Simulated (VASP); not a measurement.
## ScF3 in VASP 6.6.1, single-point calculation

INCAR

```
NELM = 67
LWAVE = .FALSE.
LASPH = .TRUE.
LCHARG = .FALSE.
LREAL = .FALSE.
SIGMA = 0.02
ENCUT = 520
PREC = Accurate
EDIFF = 1E-7
NBANDS = 24
AMIX = 0.4
IMIX = 1
GGA = PE
ISIF = 2
ISMEAR = -1
NSW = 0
IBRION = -1
```

KPOINTS

```
KPOINTS created by Atomic Simulation Environment
0
Gamma
6 6 6
0 0 0
```

POSCAR

```
Sc F
 1.0000000000000000
     4.0297560033000002    0.0000000000000000    0.0000000000000000
     0.0000000000000000    4.0297560033000002    0.0000000000000000
     0.0000000000000000    0.0000000000000000    4.2312438035000000
 Sc  F
   1   3
Cartesian
  0.0000000000000000  0.0000000000000000  0.0000000000000000
  2.0148780016499996  0.0000000000000000  0.0000000000000000
  0.0000000000000000  2.0148780016499996  0.0000000000000000
  0.0000000000000000  0.0000000000000000  2.1156219017500000
```

The recommended PBE PAW datasets give the neutral cell 32 valence electrons.

Command

```
mpirun -np 1 vasp_std
```

OSZICAR

```
N       E                     dE             d eps       ncg     rms          rms(c)
DAV:   1     0.398736722032E+03    0.39874E+03   -0.15375E+04  1928   0.135E+03
DAV:   2     0.262917948452E+01   -0.39611E+03   -0.37148E+03  2440   0.418E+02
DAV:   3    -0.314298649075E+02   -0.34059E+02   -0.33645E+02  2632   0.146E+02
DAV:   4    -0.323451256296E+02   -0.91526E+00   -0.91489E+00  2168   0.236E+01
DAV:   5    -0.323740672720E+02   -0.28942E-01   -0.28933E-01  2720   0.418E+00    0.153E+01
DAV:   6    -0.275908524208E+02    0.47832E+01   -0.13425E+01  2880   0.470E+01    0.635E+00
DAV:   7    -0.275207312136E+02    0.70121E-01   -0.87160E-01  2368   0.698E+00    0.381E+00
DAV:   8    -0.274844445309E+02    0.36287E-01   -0.68288E-02  2928   0.269E+00    0.198E+00
DAV:   9    -0.274780504944E+02    0.63940E-02   -0.54504E-03  2696   0.128E+00    0.111E+00
DAV:  10    -0.274777855381E+02    0.26496E-03   -0.24865E-03  2600   0.590E-01    0.639E-01
...
DAV:  16    -0.274789070089E+02   -0.37645E-05   -0.55823E-06  2000   0.235E-02    0.305E-02
DAV:  17    -0.274789057560E+02    0.12529E-05   -0.25408E-06  2064   0.154E-02    0.188E-02
DAV:  18    -0.274789038822E+02    0.18738E-05   -0.11630E-06  1968   0.100E-02    0.116E-02
DAV:  19    -0.274789024911E+02    0.13912E-05   -0.53547E-07  1984   0.657E-03    0.721E-03
DAV:  20    -0.274789016467E+02    0.84442E-06   -0.24278E-07  1728   0.429E-03    0.450E-03
DAV:  21    -0.274789011844E+02    0.46228E-06   -0.11531E-07  1664   0.318E-03    0.281E-03
DAV:  22    -0.274789009469E+02    0.23744E-06   -0.57791E-08  1528   0.242E-03    0.176E-03
DAV:  23    -0.274789008315E+02    0.11542E-06   -0.32400E-08  1384   0.203E-03    0.112E-03
DAV:  24    -0.274789007781E+02    0.53450E-07   -0.19595E-08  1400   0.165E-03
   1 F= -.27478901E+02 E0= -.27478901E+02  d E =-.189915E-10
```

Standard output (part)

```
POSCAR found type information on POSCAR ScF
 POSCAR found :  2 types and       4 ions
 LDA part: xc-table for (Slater+PW92), standard interpolation
 POSCAR, INCAR and KPOINTS ok, starting setup
 WAVECAR not read
 entering main loop
```

From OUTCAR

```
k-points           NKPTS =     40   k-points in BZ     NKDIM =     40   number of bands    NBANDS=     24

   NELECT =      32.0000    total number of electrons

   dimension x,y,z NGX =    30 NGY =   30 NGZ =   32
   dimension x,y,z NGXF=    60 NGYF=   60 NGZF=   64

  energy-cutoff  :      520.00
  volume of cell :       68.71
      direct lattice vectors                 reciprocal lattice vectors
     4.029756003  0.000000000  0.000000000     0.248153982  0.000000000  0.000000000
     0.000000000  4.029756003  0.000000000     0.000000000  0.248153982  0.000000000
     0.000000000  0.000000000  4.231243803     0.000000000  0.000000000  0.236337126

 k-points in reciprocal lattice and weights: KPOINTS created by Atomic Simulation Env
   0.00000000  0.00000000  0.00000000       0.005
   0.16666667  0.00000000  0.00000000       0.019
   0.33333333  0.00000000  0.00000000       0.019
   0.50000000  0.00000000  0.00000000       0.009
   0.16666667  0.16666667  0.00000000       0.019
   0.33333333  0.16666667  0.00000000       0.037
   0.50000000  0.16666667  0.00000000       0.019
   0.33333333  0.33333333  0.00000000       0.019
   ...

 E-fermi :  -3.2052

 k-point     1 :       0.0000    0.0000    0.0000
  band No.  band energies     occupation
      1     -50.1423      2.00000
      2     -28.7895      2.00000
      3     -28.7895      2.00000
      4     -28.7097      2.00000
      5     -23.9116      2.00000
      6     -23.7201      2.00000
      7     -23.0326      2.00000
      8      -5.5587      2.00000
      9      -5.5587      2.00000
     10      -5.4495      2.00000
     11      -4.5085      2.00000
     12      -4.4742      2.00000
     13      -4.4742      2.00000
     14      -4.2438      2.00000
     15      -3.9253      2.00000
     16      -3.9253      2.00000
     17       2.2096      0.00000
     18       2.2266      0.00000
     19       2.2266      0.00000
     20       3.4137      0.00000
     21       3.7666      0.00000
     22       4.0411      0.00000
     23      11.9723      0.00000
     24      12.2983      0.00000

 k-point     2 :       0.1667    0.0000    0.0000
  band No.  band energies     occupation
      1     -50.1412      2.00000
      2     -28.8941      2.00000
      3     -28.7885      2.00000
      4     -28.7088      2.00000
      5     -23.8448      2.00000
      6     -23.5796      2.00000
      7     -23.0309      2.00000
      8      -5.8886      2.00000
      9      -5.5281      2.00000
     10      -5.4169      2.00000
     11      -4.6474      2.00000
     12      -4.5999      2.00000
     13      -4.5981      2.00000
     14      -4.2814      2.00000
     15      -4.0023      2.00000
     16      -3.9245      2.00000
     17       2.2360      0.00000
     18       2.4229      0.00000
     19       2.4402      0.00000
     20       3.4793      0.00000
     21       4.0542      0.00000
     22       4.5086      0.00000
     23      10.6604      0.00000
     24      12.2721      0.00000

 ...

  Total        0.8003483      0.8003483     -3.1833073      0.0000000     -0.0000000      0.0000000
  in kB       18.6622525     18.6622525    -74.2272891      0.0000000     -0.0000000      0.0000000
  external PRESSURE =     -12.3009280 kB  Pullay stress =       0.0000000 kB

 POSITION                                       TOTAL-FORCE (eV/Angst)
 -----------------------------------------------------------------------------------
      0.00000      0.00000      0.00000         0.000000      0.000000      0.000000
      2.01488      0.00000      0.00000         0.000000      0.000000      0.000000
      0.00000      2.01488      0.00000         0.000000      0.000000      0.000000
      0.00000      0.00000      2.11562         0.000000      0.000000      0.000000
 -----------------------------------------------------------------------------------
    total drift:                                0.000000      0.000000      0.000000

  FREE ENERGIE OF THE ION-ELECTRON SYSTEM (eV)
  ---------------------------------------------------
  free  energy   TOTEN  =       -27.4789007781 eV

  energy  without entropy=      -27.4789007781  energy(sigma->0) =      -27.47890078
```

It converged. Results: gap between bands v and c on the k mesh 5.85 eV; least direct gap on the k mesh 6.13 eV; pressure -1.2 GPa. Band v is the last that the valence electrons fill when counted band by band, and c is the next.

On sound settings PBE gives a gap of 5.85 eV on its mesh and a pressure of -1.2 GPa for the intended cell.

The run took about 82 s on one core of a shared host (Intel Xeon Platinum 8488C) and held 0.2 GiB at most.
